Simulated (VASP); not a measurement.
# Moments of RbCo2Se2 against U, part 2 of 2

How do the moments of RbCo2Se2 change with U? The starting structure is a cell with measured lattice constants from the literature and the atomic positions of a computed structure of the Materials Project. The reference starts from ferromagnetic moments.

VASP 6.6.1.

Results so far: PBEsol 0.88 μB on Co; PBEsol+U (Co d 1 eV) 1.04 μB on Co.

## (4) Run with PBEsol+U (Co d 2 eV) (continued)

Level of this step: PBEsol, DFT+U (Co d 2 eV), spin-polarised from a ferromagnetic start; plane waves and PAW (Rb_sv, Se, Co) (VASP).

Parts of OUTCAR (step 4):

```text
  Total        0.7169655      0.7169655      2.5207851      0.0000000     -0.0000000      0.0000000
  in kB       11.0548432     11.0548432     38.8678199      0.0000000     -0.0000000      0.0000000
  external PRESSURE =      20.3258354 kB  Pullay stress =       0.0000000 kB

 POSITION                                       TOTAL-FORCE (eV/Angst)
 -----------------------------------------------------------------------------------
      0.00000      0.00000      0.00000         0.000000      0.000000      0.000000
      0.00000      0.00000      9.10148         0.000000      0.000000     -1.138547
      0.00000      0.00000      4.77452        -0.000000     -0.000000      1.138547
      1.93500      0.00000      3.46900         0.000000      0.000000     -0.000000
      0.00000      1.93500      3.46900         0.000000      0.000000      0.000000
 -----------------------------------------------------------------------------------
    total drift:                               -0.000000      0.000000      0.000000

  FREE ENERGIE OF THE ION-ELECTRON SYSTEM (eV)
  ---------------------------------------------------
  free  energy   TOTEN  =       -23.3090446330 eV

  energy  without entropy=      -23.3111859998  energy(sigma->0) =      -23.30975842

 magnetization (x)
# of ion       s       p       d       tot
------------------------------------------
    1        0.003   0.003   0.004   0.011
    2        0.008   0.092  -0.002   0.099
    3        0.008   0.092  -0.002   0.099
    4        0.013   0.026   1.790   1.829
    5        0.013   0.026   1.790   1.829
--------------------------------------------------
tot          0.045   0.241   3.580   3.865

[... 2 parts as in an earlier step ...]

[... 1 further part left out ...]
[key lines of the parts left out:]
E-fermi :   4.7087
```

PBEsol+U (Co d 2 eV): the moments inside the Co spheres have a mean size of 1.83 μB, and the cell carries 4.03 μB, with no gap.

## (5) Run with PBEsol+U (Co d 4 eV)

Against step 2 the input has LDAU = .TRUE., LDAUTYPE = 2, LDAUL = -1 -1 2, LDAUU = 0 0 4, LDAUJ = 0 0 0 and LDAUPRINT = 1.

Input file INCAR:

```
SYSTEM = RbCo2Se2
PREC = Accurate
ENCUT = 400
EDIFF = 1E-07
NELM = 200
ISMEAR = 1
SIGMA = 0.15
LREAL = .FALSE.
ALGO = Normal
GGA = PS
NBANDS = 31
ISPIN = 2
MAGMOM = 0 0 0 2.4 2.4
LDAU = .TRUE.
LDAUTYPE = 2
LDAUL = -1 -1 2
LDAUU = 0 0 4
LDAUJ = 0 0 0
LDAUPRINT = 1
LASPH = .TRUE.
LMAXMIX = 4
LORBIT = 11
LWAVE = .FALSE.
LCHARG = .FALSE.
KPAR = 8
```

Input file POSCAR:

```
RbCo2Se2
1.0
   -1.9350000000      1.9350000000      6.9380000000
    1.9350000000     -1.9350000000      6.9380000000
    1.9350000000      1.9350000000     -6.9380000000
Rb Se Co
1 2 2
Direct
    0.0000000000      0.0000000000      0.0000000000
    0.6559150000      0.6559150000      0.0000000000
    0.3440850000      0.3440850000      0.0000000000
    0.2500000000      0.7500000000      0.5000000000
    0.7500000000      0.2500000000      0.5000000000
```

Input file KPOINTS:

```
Automatic mesh
0
Gamma
10 10 10
0 0 0
```

The projector-augmented-wave data sets are Rb_sv, Se and Co (PBE family, release 64).

Run with:

```
$ mpirun -np 8 vasp_std
```

What it wrote:

```text
[... set-up lines as in an earlier step ...]
 entering main loop
       N       E                     dE             d eps       ncg     rms          rms(c)
DAV:   1     0.263995060034E+03    0.26400E+03   -0.14161E+04 12648   0.102E+03
DAV:   2     0.172007037009E+01   -0.26227E+03   -0.24707E+03 13418   0.259E+02
DAV:   3    -0.211695327216E+02   -0.22890E+02   -0.22412E+02 15483   0.912E+01
DAV:   4    -0.218409756713E+02   -0.67144E+00   -0.66933E+00 19751   0.152E+01
[...]
DAV:  17    -0.208548994403E+02   -0.49898E-06   -0.13450E-06 17309   0.105E-02    0.330E-03
DAV:  18    -0.208548996274E+02   -0.18713E-06   -0.28294E-07 14688   0.449E-03    0.121E-03
DAV:  19    -0.208548996595E+02   -0.32096E-07   -0.72358E-08  8851   0.239E-03
   1 F= -.20854900E+02 E0= -.20855482E+02  d E =0.174817E-02  mag=     4.6929
```

Elapsed: 3.7 min, on 8 MPI ranks of Intel Xeon Platinum 8488C (Sapphire Rapids), shared host; peak memory 5.6 GiB.

From OUTCAR (step 5):

```text
  Total        3.3014584      3.3014584      5.9408610      0.0000000      0.0000000      0.0000000
  in kB       50.9049700     50.9049700     91.6017455      0.0000000      0.0000000      0.0000000
  external PRESSURE =      64.4705618 kB  Pullay stress =       0.0000000 kB

 POSITION                                       TOTAL-FORCE (eV/Angst)
 -----------------------------------------------------------------------------------
      0.00000      0.00000      0.00000        -0.000000     -0.000000      0.000000
      0.00000      0.00000      9.10148         0.000000      0.000000     -2.300178
      0.00000      0.00000      4.77452        -0.000000     -0.000000      2.300178
      1.93500      0.00000      3.46900        -0.000000     -0.000000     -0.000000
      0.00000      1.93500      3.46900        -0.000000     -0.000000     -0.000000
 -----------------------------------------------------------------------------------
    total drift:                               -0.000000      0.000000      0.000000

  FREE ENERGIE OF THE ION-ELECTRON SYSTEM (eV)
  ---------------------------------------------------
  free  energy   TOTEN  =       -20.8548996595 eV

  energy  without entropy=      -20.8566478247  energy(sigma->0) =      -20.85548238

 magnetization (x)
# of ion       s       p       d       tot
------------------------------------------
    1        0.002   0.002   0.002   0.006
    2        0.010   0.108  -0.003   0.114
    3        0.010   0.108  -0.003   0.114
    4        0.014   0.027   2.130   2.172
    5        0.014   0.027   2.130   2.172
--------------------------------------------------
tot          0.050   0.272   4.256   4.577

[... 2 parts as in an earlier step ...]

[... 1 further part left out ...]
[key lines of the parts left out:]
E-fermi :   4.5671
```

PBEsol+U (Co d 4 eV): the moments inside the Co spheres have a mean size of 2.17 μB, and the cell carries 4.69 μB, with no gap.

## (6) All runs side by side

```
                 run  mean size of the moment on Co (μB)  cell (μB)  gap on the mesh (eV)  core minutes
              PBEsol                                0.88       1.99                  none          19.5
PBEsol+U (Co d 1 eV)                                1.04       2.31                  none          26.7
PBEsol+U (Co d 2 eV)                                1.83       4.03                  none          27.5
PBEsol+U (Co d 4 eV)                                2.17       4.69                  none          29.7
```

Core minutes are wall time times ranks of the run shown, on a shared host.

## (7) What came out

* mean size of the moment on Co, PBEsol: 0.88 μB
* mean size of the moment on Co, PBEsol+U (Co d 1 eV): 1.04 μB
* mean size of the moment on Co, PBEsol+U (Co d 2 eV): 1.83 μB
* mean size of the moment on Co, PBEsol+U (Co d 4 eV): 2.17 μB

In order of rising U the Co moment is 0.88, 1.04, 1.83, 2.17 μB, and no run opens a gap in this ferromagnetic order. DFT+U can end in one of several states, and no search among them was made. Orbital moments aren't included. Moments are counted inside the PAW spheres, so the part between the atoms is missing from them. The magnetic order was set by hand and not searched for; longer or canted orders weren't tried. Further runs on this material are not shown.

[Lines on the potential files, build, host, timing and source positions are cut from VASP's logs without a mark.]

[Logs are printed without paths, hosts, clocks, repeated set-up lines and the standing remarks that a program may print on its own settings, such as how far it seeks lower states.]

[Hosts, paths, dates, database ids (printed as entryN), source tags and the programs' standing remarks are cut or masked in the printed files.]
